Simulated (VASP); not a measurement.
# NbAu2 (P6/mmm) in VASP: electric field gradients with r2SCAN

Aim: the electric field gradients of NbAu2 with r2SCAN.

Everything below comes from runs of VASP 6.6.1. Logs are shortened: lines on timing, memory, paths and dates and some standing lists are left out, and cuts for length are marked.

## (1) The cell of the first run

Symmetry: P6/mmm, No. 191, hexagonal system. Conventional cell: a = 4.676 Å, b = 4.676 Å, c = 2.743 Å, α = 90.00°, β = 90.00°, γ = 120.00°. Within 3.6 Å of Nb (site symmetry 6/mmm) lie 2 Nb at 2.74 Å and 12 Au at 3.03 Å. Within 3.6 Å of Au (site symmetry -6m2) lie 5 Au at 2.70 to 2.74 Å and 6 Nb at 3.03 Å.

## (2) Electric field gradients, r2SCAN

The input, POSCAR:

```
NbAu2
1.0
    4.6764686932      0.0000000000      0.0000000000
   -2.3382343466      4.0499406883      0.0000000000
    0.0000000000      0.0000000000      2.7430983100
Nb Au
1 2
Direct
    0.0000000000      0.0000000000      0.0000000000
    0.6666666667      0.3333333333      0.5000000000
    0.3333333333      0.6666666667      0.5000000000
```

The input, INCAR.step1:

```
ALGO = Normal
EDIFF = 1E-5
ENCUT = 440
GGA = PE
GGA_COMPAT = False
ISMEAR = -1
LASPH = True
LCHARG = False
LREAL = False
LWAVE = True
NBANDS = 32
NELM = 120
PREC = Accurate
SIGMA = 0.05
```

The input, INCAR.step2:

```
ALGO = Normal
EDIFF = 1E-8
ENCUT = 440
GGA_COMPAT = False
ISIF = 2
ISMEAR = -1
ISTART = 1
LASPH = True
LCHARG = False
LEFG = True
LMIXTAU = True
LREAL = False
LWAVE = False
METAGGA = R2SCAN
NBANDS = 32
NELM = 120
PREC = Accurate
SIGMA = 0.05
```

The input, KPOINTS:

```
k-points
0
Gamma
  8 8 12
```

Potentials or basis: VASP PAW PBE potentials, release 64 (Nb_sv, Au_sv_GW).

Started as:

```sh
$ cat potpaw_PBE.64/Nb_sv/POTCAR potpaw_PBE.64/Au_sv_GW/POTCAR > POTCAR
$ cp INCAR.step1 INCAR
$ mpirun -np 1 vasp_std > vasp.out
$ cp INCAR.step2 INCAR
$ mpirun -np 1 vasp_std > vasp.out
```

OUTCAR:

```text
EDIFF = 1E-8
   ENCUT = 440
   ISIF = 2
   ISMEAR = -1
   ISTART = 1
   LASPH = True
   LREAL = False
   METAGGA = R2SCAN
   NELM = 120
   PREC = Accurate

 ion  position               nearest neighbor table
   1  0.000  0.000  0.000-   2 3.03   3 3.03   2 3.03   3 3.03   3 3.03   3 3.03   2 3.03   2 3.03
                             2 3.03   2 3.03   3 3.03   3 3.03
   2  0.667  0.333  0.500-   3 2.70   3 2.70   3 2.70   1 3.03   1 3.03   1 3.03   1 3.03   1 3.03
                             1 3.03
   3  0.333  0.667  0.500-   2 2.70   2 2.70   2 2.70   1 3.03   1 3.03   1 3.03   1 3.03   1 3.03
                             1 3.03

  LATTYP: Found a hexagonal cell.
 ALAT       =     4.6764686932
 C/A-ratio  =     0.5865747191

  Lattice vectors:

 A1 = (   4.6764686932,   0.0000000000,   0.0000000000)
 A2 = (  -2.3382343466,   4.0499406883,   0.0000000000)
 A3 = (   0.0000000000,   0.0000000000,   2.7430983100)

Analysis of symmetry for initial positions (statically):
=====================================================================
 Subroutine PRICEL returns:
 Original cell was already a primitive cell.

 Routine SETGRP: Setting up the symmetry group for a
 hexagonal supercell.

 Subroutine GETGRP returns: Found 24 space group operations
 (whereof 24 operations were pure point group operations)
 out of a pool of 24 trial point group operations.

The static configuration has the point symmetry D_6h.

Analysis of symmetry for dynamics (positions and initial velocities):
=====================================================================
 Subroutine PRICEL returns:
 Original cell was already a primitive cell.

 Routine SETGRP: Setting up the symmetry group for a
 hexagonal supercell.

 Subroutine GETGRP returns: Found 24 space group operations
 (whereof 24 operations were pure point group operations)
 out of a pool of 24 trial point group operations.

The dynamic configuration has the point symmetry D_6h.

 Subroutine INISYM returns: Found 24 space group operations
 (whereof 24 operations are pure point group operations),
 and found     1 'primitive' translations

----------------------------------------------------------------------------------------

                                     Primitive cell

  volume of cell :      51.9527

  direct lattice vectors                    reciprocal lattice vectors
     4.676468693  0.000000000  0.000000000     0.213836565  0.123458598  0.000000000
    -2.338234347  4.049940688  0.000000000     0.000000000  0.246917196  0.000000000
     0.000000000  0.000000000  2.743098310     0.000000000  0.000000000  0.364551280

  length of vectors
     4.676468693  4.676468693  2.743098310     0.246917196  0.246917196  0.364551280

  position of ions in fractional coordinates (direct lattice)
     0.000000000  0.000000000  0.000000000
     0.666666667  0.333333333  0.500000000
     0.333333333  0.666666667  0.500000000

  ion indices of the primitive-cell ions
   primitive index   ion index
                 1           1
                 2           2
                 3           3

----------------------------------------------------------------------------------------

 KPOINTS: k-points

Automatic generation of k-mesh.
 Grid dimensions read from file:
 generate k-points for:    8    8   12

 Generating k-lattice:

  Cartesian coordinates                     Fractional coordinates (reciprocal lattice)
     0.026729571  0.015432325  0.000000000     0.125000000  0.000000000  0.000000000
     0.000000000  0.030864650  0.000000000     0.000000000  0.125000000  0.000000000
     0.000000000  0.000000000  0.030379273     0.000000000  0.000000000  0.083333333

  Length of vectors
     0.030864650  0.030864650  0.030379273

  Shift w.r.t. Gamma in fractional coordinates (k-lattice)
     0.000000000  0.000000000  0.000000000

 Subroutine IBZKPT returns following result:
 ===========================================

 Found     70 irreducible k-points:

 Following reciprocal coordinates:
            Coordinates               Weight
  0.000000  0.000000  0.000000      1.000000
  0.125000  0.000000  0.000000      6.000000
  0.250000  0.000000  0.000000      6.000000
  0.375000  0.000000  0.000000      6.000000
  0.500000  0.000000  0.000000      3.000000
  0.125000  0.125000  0.000000      6.000000
[... 16 lines left out ...]
  0.250000  0.000000  0.166667     12.000000
  0.375000  0.000000  0.166667     12.000000
 [... further k-points ...]
   k-points           NKPTS =     70   k-points in BZ     NKDIM =     70   number of bands    NBANDS=     32
   number of dos      NEDOS =    301   number of ions     NIONS =      3
   total plane-waves  NPLWV =  20480
   dimension x,y,z NGX =    32 NGY =   32 NGZ =   20
   dimension x,y,z NGXF=    64 NGYF=   64 NGZF=   40
   ions per type =               1   2
   NGX,Y,Z   is equivalent  to a cutoff of  11.38, 11.38, 12.12 a.u.
   NGXF,Y,Z  is equivalent  to a cutoff of  22.75, 22.75, 24.24 a.u.
 SYSTEM =  unknown system
   PREC   = accura    normal or accurate (medium, high low for compatibility)
   ISTART =      1    job   : 0-new  1-cont  2-samecut
   ICHARG =      0    charge: 1-file 2-atom 10-const
   ISPIN  =      1    spin polarized calculation?
   LNONCOLLINEAR =      F non collinear calculations
   LSORBIT =      F    spin-orbit coupling
   LASPH  =      T    aspherical Exc in radial PAW
   ENCUT  =  440.0 eV  32.34 Ry    5.69 a.u.   8.00  8.00  4.69*2*pi/ulx,y,z
   NELM   =    120;   NELMIN=  2; NELMDL=  0     # of ELM steps
   EDIFF  = 0.1E-07   stopping-criterion for ELM
   LREAL  =      F    real-space projection
   EDIFFG = 0.1E-06   stopping-criterion for IOM
   NSW    =      0    number of steps for IOM
   IBRION =     -1    ionic relax: 0-MD 1-quasi-New 2-CG
   NFREE  =      0    steps in history (QN), initial steepest desc. (CG)
   ISIF   =      2    stress and relaxation
   ISYM   =      2    0-nonsym 1-usesym 2-fastsym
   POTIM  = 0.5000    time-step for ionic-motion
   TEBEG  =    0.0;   TEEND  =   0.0 temperature during run
   PSTRESS=    0.0 pullay stress
   NELECT =      51.0000    total number of electrons
   NUPDOWN=      -1.0000    fix difference up-down
   EMIN   =  10.00;   EMAX   =-10.00  energy-range for DOS
   EFERMI =   0.00;   METHOD = LEGACY
   ISMEAR =    -1;   SIGMA  =   0.05  broadening in eV -4-tet -1-fermi 0-gaus
   EFERMI_NEDOS =   21; number of points for ismear=-14 and -15
   IALGO  =     38    algorithm
   IMIX   =      4    mixing-type and parameters
     AMIX     =   0.40;   BMIX     =  1.00
     AMIX_MAG =   1.60;   BMIX_MAG =  1.00
  volume/ion in A,a.u.               =      17.32       116.86
  Fermi-wavevector in a.u.,A,eV,Ry     =   1.627030  3.074641 36.017700  2.647226
  Thomas-Fermi vector in A             =   2.719892
   LORBIT       =      0    0 simple, 1 ext, 2 COOP (PROOUT), +10 PAW based schemes
   METAGGA = R2SCAN    functional components
   LHFCALC =     F    Hartree Fock is set to
   AEXX    =    0.0000 exact exchange contribution
   IVDW    =     0    specifies the selected vdW correction
   LEPSILON=     F    determine dielectric tensor
   LRPA    =     F    only Hartree local field effects (RPA)
 non-spin polarized calculation
  energy-cutoff  :      440.00
  volume of cell :       51.95
 maximum number of plane-waves:      1119
 NGX is ok and might be reduce to    32
   NGX = 15   NGY = 15   NGZ =  9

 number of electron      51.0000005 magnetization

 Free energy of the ion-electron system (eV)
  ---------------------------------------------------
  ext. energy  EPLUGINS =         0.00000000
  ---------------------------------------------------
  free energy    TOTEN  =      -125.04759148 eV

  energy without entropy =     -125.03696755  energy(sigma->0) =     -125.04227952

 E-fermi :  10.3392     XC(G=0): -14.1446

 val. band max:       10.3225916668   @ k =   0.1250   0.1250   0.2500
 cond. band min:      10.3437793000   @ k =   0.2500   0.0000   0.2500
 fundamental gap:      0.0211876331
 Fermi energy:        10.3392296355

 k-point     1 :       0.0000    0.0000    0.0000
  band No.  band energies     occupation
      1     -98.5906      2.00000
      2     -98.5715      2.00000
      3     -49.3672      2.00000
      4     -49.3672      2.00000
      5     -49.1917      2.00000
      6     -49.1917      2.00000
[... 24 lines left out ...]
     31      16.4230      0.00000
     32      17.7680      0.00000
[... 774 lines left out ...]
      2     -98.5736      2.00000
      3     -49.3723      2.00000
      4     -49.3266      2.00000
      5     -49.2240      2.00000
      6     -49.1928      2.00000
[... 24 lines left out ...]
     31      15.9637      0.00000
     32      20.6291      0.00000

 [... further k-points ...]
[... 5 lines left out ...]
  --------------------------------------------------------------------------------------
  -------------------------------------------------------------------------------------
  Total       -1.5446385     -1.5446385     -1.2137190      0.0000000     -0.0000000      0.0000000
  in kB      -47.6353508    -47.6353508    -37.4300737      0.0000000     -0.0000000      0.0000000
  external PRESSURE =     -44.2335917 kB  Pullay stress =       0.0000000 kB

 VOLUME and BASIS-vectors are now :
 -----------------------------------------------------------------------------
  energy-cutoff  :      440.00
  volume of cell :       51.95
      direct lattice vectors                 reciprocal lattice vectors
     4.676468693  0.000000000  0.000000000     0.213836565  0.123458598  0.000000000
    -2.338234347  4.049940688  0.000000000     0.000000000  0.246917196  0.000000000
     0.000000000  0.000000000  2.743098310     0.000000000  0.000000000  0.364551280

 POSITION                                       TOTAL-FORCE (eV/Angst)
 -----------------------------------------------------------------------------------
      0.00000      0.00000      0.00000         0.000000      0.000000      0.000000
      2.33823      1.34998      1.37155        -0.000000      0.000000      0.000000
     -0.00000      2.69996      1.37155         0.000000     -0.000000      0.000000
 -----------------------------------------------------------------------------------
    total drift:                               -0.000000      0.000000      0.000000

  FREE ENERGIE OF THE ION-ELECTRON SYSTEM (eV)
  ---------------------------------------------------
  free  energy   TOTEN  =      -125.0475914786 eV

  energy  without entropy=     -125.0369675526  energy(sigma->0) =     -125.04227952

 Electric field gradients (V/A^2)
---------------------------------------------------------------------
 ion       V_xx      V_yy      V_zz      V_xy      V_xz      V_yz
---------------------------------------------------------------------
   1       5.642     5.641   -11.283    -0.001     0.000     0.000
   2     -58.423   -58.422   116.845     0.001     0.000    -0.000
   3     -58.423   -58.422   116.845     0.001     0.000    -0.000
---------------------------------------------------------------------

 Electric field gradients after diagonalization (V/A^2)
 (convention: |V_zz| > |V_xx| > |V_yy|)
----------------------------------------------------------------------
 ion       V_xx      V_yy      V_zz     asymmetry (V_yy - V_xx)/ V_zz
----------------------------------------------------------------------
   1       5.642     5.641   -11.283       0.000
   2     -58.423   -58.422   116.845       0.000
   3     -58.423   -58.422   116.845       0.000
----------------------------------------------------------------------

           NMR quadrupolar parameters

 Cq : quadrupolar parameter    Cq=e*Q*V_zz/h
 eta: asymmetry parameters     (V_yy - V_xx)/ V_zz
 Q  : nuclear electric quadrupole moment in mb (millibarn)
----------------------------------------------------------------------
 ion       Cq(MHz)       eta       Q (mb)
----------------------------------------------------------------------
   1      -0.027       0.000       1.000
   2       0.283       0.000       1.000
   3       0.283       0.000       1.000
----------------------------------------------------------------------
```

Wall time 5.5 min (1 thread of Intel Xeon Platinum 8259CL at 2.50GHz (Skylake/Cascade Lake), shared host); peak memory 0.23 GiB.

Results:

```yaml
Free_energy: -125.0476 eV
Pressure: -4.4 GPa
Band_gap_on_the_k_mesh: zero (an odd number of electrons rules out a gap without spin polarisation)
Largest_electric_field_gradient_by_atom: Nb -11.3; Au +116.8 V/Å²
```

Stress tensor (GPa, compression positive):
```
-4.76  0.00  0.00
 0.00 -4.76  0.00
 0.00  0.00 -3.74
```

Electric field gradients, principal values (V/Å²):
| atom | least | middle | greatest (by size) |
| --- | --- | --- | --- |
| 1 Nb | 5.641 | 5.642 | -11.283 |
| 2 Au | -58.422 | -58.423 | 116.845 |
| 3 Au | -58.422 | -58.423 | 116.845 |

Caveat: the cell stands under tension; without QUAD_EFG the Cq values of the log hold for a quadrupole moment of 1 mb, not for the nuclei; the PAW data sets were made with another functional, which shifts forces and pressure a little; spin-orbit coupling is left out, which moves the levels of the heavy elements.

The gap in the log of VASP goes by the Fermi energy; the results here count the filled bands.